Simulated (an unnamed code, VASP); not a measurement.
# Cross-check of YCBr between VASP and the unnamed code

One calculation is typed for both programs; each brings its own data sets and cutoff. How far apart do they land? Other levels of theory on this material are compared in a session of their own.

Calculated with the unnamed code; plane waves, with VASP 6.6.1 beside it; single point at PBE.

### Step 1. The structure

The cell holds 6 atoms: 2 Br, 2 Y and 2 C. Cell: a = 3.974 Å, b = 3.974 Å, c = 21.668 Å, α = 90.0°, β = 90.0°, γ = 56.9°. It derives from YCBr. As first built, before any earlier steps moved the atoms (in the runner's words): kind sheets cut from a layered crystal; sheets 1. Vacuum lies along c.

### Step 2. The unnamed code: single point, PBE

The unnamed code runs on its default PAW (the set named soft_2) files.

With cell and atoms fixed, the geometry can't cause a difference; cores, projectors, grids and the points listed under the comparison can.

input.yaml reads:

```yaml
crystal:
  lattice:
    - [3.974119507, 0.0, 0.0]
    - [2.168076483, 3.3306261, 0.0]
    - [0.0, 0.0, 21.6675556976]
  atoms:
    - { symbol: Br, position: [0.480744218, 0.480744218, 0.653860357] }
    - { symbol: Br, position: [0.046204941, 0.046204941, 0.346139643] }
    - { symbol: "Y", position: [0.136138349, 0.136138349, 0.567203261] }
    - { symbol: "Y", position: [0.39081081, 0.39081081, 0.432796739] }
    - { symbol: C, position: [0.841981656, 0.841981656, 0.517484182] }
    - { symbol: C, position: [0.684967504, 0.684967504, 0.482515818] }
hamiltonian:
  xc: pbe
  pseudopotentials: { kind: paw }
kpoints:
  mp_grid: { grid: [8, 8, 1] }
scf:
  occupations: { method: gaussian, width: 0.05 }
  n_extra_bands: 5
efield:
  axis: 3
  dipole_correction: true
  ramp_width: 0.04
output:
  forces: true
  eigenvalues: true
  write_density: true
  write_potential: true
  elf: true
  volumetric_format: npy
```

Command:

```bash
> dft run input.yaml --threads 4 --pin off --max-ram 9216MiB --backend cpu --events-out ev --progress --plain --runs-dir out
```

Numbers of over 12 decimals in the logs are rounded to 6 here.

Output:

```text
scf.n_extra_bands = 5 over 22 filled bands (N_el = 44.0): the run solves 27 bands
Engine: dft, x86_64-unknown-linux-gnu
Pseudopotentials: kind: paw
Pseudopotential: Br, paw, valence charge 7, recommended cutoff 420 eV (normal), Br.paw
Pseudopotential: Y, paw, valence charge 11, recommended cutoff 420 eV (normal), Y.paw
Pseudopotential: C, paw, valence charge 4, recommended cutoff 420 eV (normal), C.paw
Functional definition: PBE
  parameter kappa = 0.804
  parameter beta = 0.066725
  exchange = pbe_x(kappa = kappa, mu = beta*pi^2/3)
  correlation = pbe_c(beta = beta)
Crystal: 6 atoms, lattice volume = 286.798 Å³
Basis set: ecut = 420 eV, 5633 PW (Γ), exchange–correlation on 54×54×300 points (8 copies of the dense FFT grid, shifted against one another)
Bands: 27, of which v1, the nominal top of the filled ones, is band 22 counted from 1 (21 counted from 0)
Symmetry: 2 space group operations
k-points: 21 of 64 (time reversal used)
Non-local potential: Br, projectors of the file, l = 0: 2, l = 1: 2, l = 2: 2
Non-local potential: Y, projectors of the file, l = 0: 3, l = 1: 2, l = 2: 2, l = 3: 1
Non-local potential: C, projectors of the file, l = 0: 2, l = 1: 2, l = 2: 1
PAW form: soft (Blöchl's): semilocal exchange-correlation on the pseudo side does not see the compensation charge
PAW one-centre angular grid: Br, 110 points (default); XC on 64 Gauss nodes
PAW one-centre angular grid: Y, 590 points (default); XC on 64 Gauss nodes
PAW one-centre angular grid: C, 110 points (default); XC on 64 Gauss nodes
Initial density: superposition of atomic densities (neutral atoms: chi_scale 0, normalization atom), corrected by the library's trained network
Initial wavefunctions: pseudopotential atomic-orbital guess
Functional: x = pbe(κ = 0.804, μ = 0.219515), c = pbe(β = 0.066725)
SCF iter   1: F=—  HF=-13772.216845 eV  |F-HF|=—  |Δ(HF+E_count)|=         —  Δρ=1.96e-3  dr2=1.37e-2  ethr=1.77e-3  p=-0.000 e·Å  D=-3.36e-11 V/Å  ΔV_dip=0.00 eV  dr2_dipole=3.10e-10  V_vac-E_F(+/−)=4.53/4.53 eV  ⟨swp⟩=8.6  Hψ=3287  notcnv=0
efield: sawtooth ramp at fractional position 0.9800 (placed from the atoms, in the widest stretch of the axis that holds none; the zero of the levels goes with the place), width 0.0400; the density the first Hamiltonian is built on has a dipole p = -0.000 e·Å; the dipole correction subtracts the counter field D = -3.36e-11 V/Å, which shifts the + side's vacuum level by +0.00 eV against the − side's; the planar-averaged density in the ramp window peaks in size at 4.6e-6 e/Å³
preconditioner: auto → LDOS  [metal: Δε(μ)=0.052 eV  Ē_g=9.019 eV  σ=0.050 eV  W_gap=0.45  n_scr=42 (ndim 8)  ℏωp=11.6 eV  f_vac=0.544  D(μ)=4.24/eV (n_scr^D=10)  β→1.0]
SCF iter   2: F=—  HF=-13772.217709 eV  |F-HF|=—  |Δ(HF+E_count)|=   8.64e-4  Δρ=6.67e-4  dr2=1.52e-3  ethr=3.11e-5  p=-0.000 e·Å  D=-3.27e-7 V/Å  ΔV_dip=0.00 eV  dr2_dipole=2.38e-10  V_vac-E_F(+/−)=4.49/4.49 eV  ⟨swp⟩=2.0  Hψ=1039  notcnv=0  defer=12
SCF iter   3: F=—  HF=-13772.217983 eV  |F-HF|=—  |Δ(HF+E_count)|=   2.74e-4  Δρ=3.38e-4  dr2=6.19e-4  ethr=3.45e-6  p=0.000 e·Å  D=6.40e-6 V/Å  ΔV_dip=-0.00 eV  dr2_dipole=1.10e-9  V_vac-E_F(+/−)=4.48/4.48 eV  ⟨swp⟩=2.8  Hψ=972  notcnv=0  defer=12
SCF iter   4: F=—  HF=-13772.217899 eV  |F-HF|=—  |Δ(HF+E_count)|=   8.38e-5  Δρ=9.76e-5  dr2=4.60e-5  ethr=1.41e-6  p=-0.000 e·Å  D=-2.45e-6 V/Å  ΔV_dip=0.00 eV  dr2_dipole=5.23e-15  V_vac-E_F(+/−)=4.48/4.48 eV  ⟨swp⟩=2.0  Hψ=787  notcnv=0  defer=12
SCF iter   5: F=—  HF=-13772.217933 eV  |F-HF|=—  |Δ(HF+E_count)|=   3.45e-5  Δρ=3.72e-5  dr2=4.81e-6  ethr=1.05e-7  p=0.000 e·Å  D=6.04e-6 V/Å  ΔV_dip=-0.00 eV  dr2_dipole=6.50e-10  V_vac-E_F(+/−)=4.48/4.48 eV  ⟨swp⟩=2.0  Hψ=977  notcnv=0  defer=12
SCF iter   6: F=—  HF=-13772.217934 eV  |F-HF|=—  |Δ(HF+E_count)|=   2.81e-7  Δρ=1.21e-5  dr2=9.17e-7  ethr=1.09e-8  p=-0.000 e·Å  D=-2.28e-6 V/Å  ΔV_dip=0.00 eV  dr2_dipole=6.29e-11  V_vac-E_F(+/−)=4.47/4.47 eV  ⟨swp⟩=2.0  Hψ=976  notcnv=0  defer=12
SCF iter   7: F=-13772.217934 eV  HF=-13772.217934 eV  |F-HF|=2.55e-8  |Δ(HF+E_count)|=   6.50e-8  Δρ=3.19e-6  dr2=8.94e-8  ethr=2.27e-10  p=0.000 e·Å  D=1.50e-6 V/Å  ΔV_dip=-0.00 eV  dr2_dipole=3.91e-11  V_vac-E_F(+/−)=4.47/4.47 eV  ⟨swp⟩=14.6  Hψ=5384  notcnv=0
SCF 1 converged in 7 iterations: F = -13772.217934 eV  dr2 = 8.94e-8
  greatest PAW one-centre occupation: 0.993 electrons in one spin orbital (limit 2), on the Y atom at site 3 (counted from 0), in its partial waves of l = 0
WARN: The input density's exchange-correlation potential varies sharply where the density is thin. Do not read a vacuum level from v_tot or v_xc, or from such a field of the output density. On a cell that repeats whose density bears no net charge and no dipole along the vacuum's axis use v_es (v_loc + v_h of the components); under efield.dipole_correction with no amplitude use v_es + v_field, which holds any external [...]
SCF converged after 7 iterations
Free energy (F): -13772.217934 eV
Harris-Foulkes:  -13772.217934 eV  (|F-HF|=2.55e-8)
Internal energy: -13772.212135 eV  (E = F + TS)
E sigma→0 (E₀):  -13772.215034 eV
Entropy (-TS):   -0.005799 eV (-0.966 meV/atom)
Fermi energy:    1.275065 eV
Dipole field:    D = -0.000006 V/Å  (p = -0.000009 e·Å, saw-weighted, corrected)
Work function:   Φ+ = 4.4733 eV   Φ− = 4.4732 eV
Levels:          The Fermi level and band energies are counted from a zero that moves with the ramp; work functions are not
--- Per-component energies (eV) ---
  E_band       = -574.504539
  E_kinetic    = 1055.725050
  E_local      = -21782.545596  (includes V_loc(G=0)·N_el)
  E_nonlocal   = 294.883329
  E_hartree    = 10363.321298
  E_xc         = -974.036699
  E_vxc        = -727.311274  (∫ρ·V_xc dr)
  E_paw        = -10341.651952  (= ΣΔE_a)
  E_vpaw       = -141.864592  (= ΣTr[D̂ρ^β])
  E_aug_tail   = 0.000020  (compensation charges beyond the density's cutoff)
  E_efield     = 0.000000  (sawtooth field / dipole correction)
  E_vefield    = 0.000000  (∫n·V_field dr)
  E_ewald      = 7612.092417
  E_smearing   = -0.005799  (= −TS)
  E_closure    = 0.000000  (closes the sum)
  Σ components = -13772.217934   (vs F -13772.217934, Δ=0.00e0)
--- Forces (eV/Å), atoms counted from 1 ---
  atom   1  Br    -0.00740123    -0.00401334     0.07978916
  atom   2  Br     0.00740061     0.00401300    -0.07977635
  atom   3  Y      0.04055149     0.02198918    -0.06154872
  atom   4  Y     -0.04054966    -0.02198819     0.06153750
  atom   5  C      0.03721072     0.02017763     0.00998702
  atom   6  C     -0.03721257    -0.02017864    -0.00998552
  max |Σ_I F_I| component: 3.10e-6 eV/Å
--- Band table (eV; the first three rows and the last of 21) ---
  k-point 0: bands = [... 18 lower, -1.8137, -1.7805, -1.5733, 0.8385, 1.0918, 2.1136, 3.3500, 3.9553, ... 1 higher]
  k-point 1: bands = [... 18 lower, -2.0221, -1.8705, -1.7956, 0.5704, 1.2355, 2.3613, 3.7213, 3.9604, ... 1 higher]
  k-point 2: bands = [... 18 lower, -2.4063, -2.1219, -1.9427, -0.0538, 1.7879, 3.0244, 3.6675, 4.2145, ... 1 higher]
  k-point 20: bands = [... 18 lower, -2.1916, -2.0582, -1.7039, 0.8470, 3.2862, 3.5442, 4.1815, 4.4344, ... 1 higher]
```

Run time: 3.4 s. Hardware: 4 threads of Intel Xeon Platinum 8488C (Sapphire Rapids), shared host; peak memory 0.68 GiB.

### Step 3. VASP: single point, PBE

The same cell, functional, mesh and smearing now go to VASP, with its own data sets and cutoff.

Lines of VASP's logs that name or quote its potential files are left out.

INCAR reads:

```
SYSTEM = YCBr
PREC = Normal
ENCUT = 480
EDIFF = 1E-06
NELM = 120
ISMEAR = 0
SIGMA = 0.05
LREAL = .FALSE.
ALGO = Normal
GGA = PE
NBANDS = 28
LORBIT = 11
LWAVE = .FALSE.
LCHARG = .FALSE.
KPAR = 4
IDIPOL = 3
LDIPOL = .TRUE.
DIPOL = 0.5 0.5 0.5
LVHAR = .TRUE.
LVACPOTAV = .TRUE.
```

POSCAR reads:

```
YCBr
1.0
    3.9741195070      0.0000000000      0.0000000000
    2.1680764830      3.3306261000      0.0000000000
    0.0000000000      0.0000000000     21.6675556976
Br Y C
2 2 2
Direct
    0.4807442180      0.4807442180      0.6538603570
    0.0462049410      0.0462049410      0.3461396430
    0.1361383490      0.1361383490      0.5672032610
    0.3908108100      0.3908108100      0.4327967390
    0.8419816560      0.8419816560      0.5174841820
    0.6849675040      0.6849675040      0.4825158180
```

KPOINTS reads:

```
Automatic mesh
0
Gamma
8 8 1
0 0 0
```

The projector-augmented-wave data sets are Br, Y_sv and C (PBE family, release 64).

Command:

```bash
> mpirun -np 4 vasp_std
```

Output:

```text
[banner, memory and clock lines left out]
running    4 mpi-ranks, on    1 nodes
 distrk:  each k-point on    1 cores,    4 groups
 distr:  one band on    1 cores,    1 groups

 POSCAR found type information on POSCAR BrY C
 POSCAR found :  3 types and       6 ions
 LDA part: xc-table for (Slater+PW92), standard interpolation
 POSCAR, INCAR and KPOINTS ok, starting setup
 FFT: planning ... GRIDC
 FFT: planning ... GRID_SOFT
 FFT: planning ... GRID
 WAVECAR not read
 entering main loop
       N       E                     dE             d eps       ncg     rms          rms(c)
DAV:   1     0.306071585917E+03    0.30607E+03   -0.19262E+04  1352   0.123E+03
DAV:   2    -0.833026660842E+01   -0.31440E+03   -0.30885E+03  1508   0.294E+02
DAV:   3    -0.455461945628E+02   -0.37216E+02   -0.36935E+02  1804   0.846E+01
DAV:   4    -0.477063808325E+02   -0.21602E+01   -0.21553E+01  1876   0.204E+01
DAV:   5    -0.477901552264E+02   -0.83774E-01   -0.83732E-01  1728   0.371E+00    0.397E+01
DAV:   6    -0.411324213811E+02    0.66577E+01   -0.23191E+01  1416   0.216E+01    0.317E+01
DAV:   7    -0.414623431145E+02   -0.32992E+00   -0.87087E+00  1680   0.119E+01    0.108E+01
DAV:   8    -0.412815460205E+02    0.18080E+00   -0.34587E+00  1452   0.796E+00    0.167E+00
DAV:   9    -0.412186106086E+02    0.62935E-01   -0.47212E-01  1516   0.323E+00    0.818E-01
DAV:  10    -0.412252215417E+02   -0.66109E-02   -0.98252E-02  1820   0.127E+00    0.704E-01
DAV:  11    -0.412198894533E+02    0.53321E-02   -0.23239E-02  1468   0.657E-01    0.158E-01
DAV:  12    -0.412198537713E+02    0.35682E-04   -0.40384E-03  1840   0.309E-01    0.865E-02
DAV:  13    -0.412199377260E+02   -0.83955E-04   -0.20933E-04  1780   0.697E-02    0.695E-02
DAV:  14    -0.412201171237E+02   -0.17940E-03   -0.20196E-04  1528   0.705E-02    0.404E-02
DAV:  15    -0.412202235386E+02   -0.10641E-03   -0.45389E-05  1472   0.326E-02    0.105E-02
DAV:  16    -0.412204015537E+02   -0.17802E-03   -0.19490E-05  1320   0.165E-02    0.167E-02
DAV:  17    -0.412204898159E+02   -0.88262E-04   -0.13301E-05  1344   0.123E-02    0.551E-03
DAV:  18    -0.412205255983E+02   -0.35782E-04   -0.29087E-06  1256   0.674E-03    0.187E-03
DAV:  19    -0.412205317441E+02   -0.61458E-05   -0.31776E-07   976   0.232E-03    0.865E-04
DAV:  20    -0.412205358523E+02   -0.41082E-05   -0.18884E-07   972   0.155E-03    0.445E-04
DAV:  21    -0.412205367668E+02   -0.91454E-06   -0.47299E-08   856   0.865E-04
|                                                                             |
|           W    W    AA    RRRRR   N    N  II  N    N   GGGG   !!!           |
|           W    W   A  A   R    R  NN   N  II  NN   N  G    G  !!!           |
|           W    W  A    A  R    R  N N  N  II  N N  N  G       !!!           |
|           W WW W  AAAAAA  RRRRR   N  N N  II  N  N N  G  GGG   !            |
|           WW  WW  A    A  R   R   N   NN  II  N   NN  G    G                |
|           W    W  A    A  R    R  N    N  II  N    N   GGGG   !!!           |
|                                                                             |
|     Did not find any points to average over, which means that no vacuum     |
|     field-free region was found. Please increase the size of  your cell     |
|     in the dimension of the dipole correction to obtain accurate            |
|     workfunction values.                                                    |
|                                                                             |

   1 F= -.41220537E+02 E0= -.41217634E+02  d E =-.580544E-02
```

(Part 1 of 2 ends here.)

[Lines on the potential files, build, host, timing and source positions are cut from VASP's logs without a mark.]

[Logs are printed without paths, hosts, clocks, repeated set-up lines and the standing remarks that a program may print on its own settings, such as how far it seeks lower states.]

[Hosts, paths, dates, database ids (printed as entryN), source tags and the programs' standing remarks are cut or masked in the printed files.]
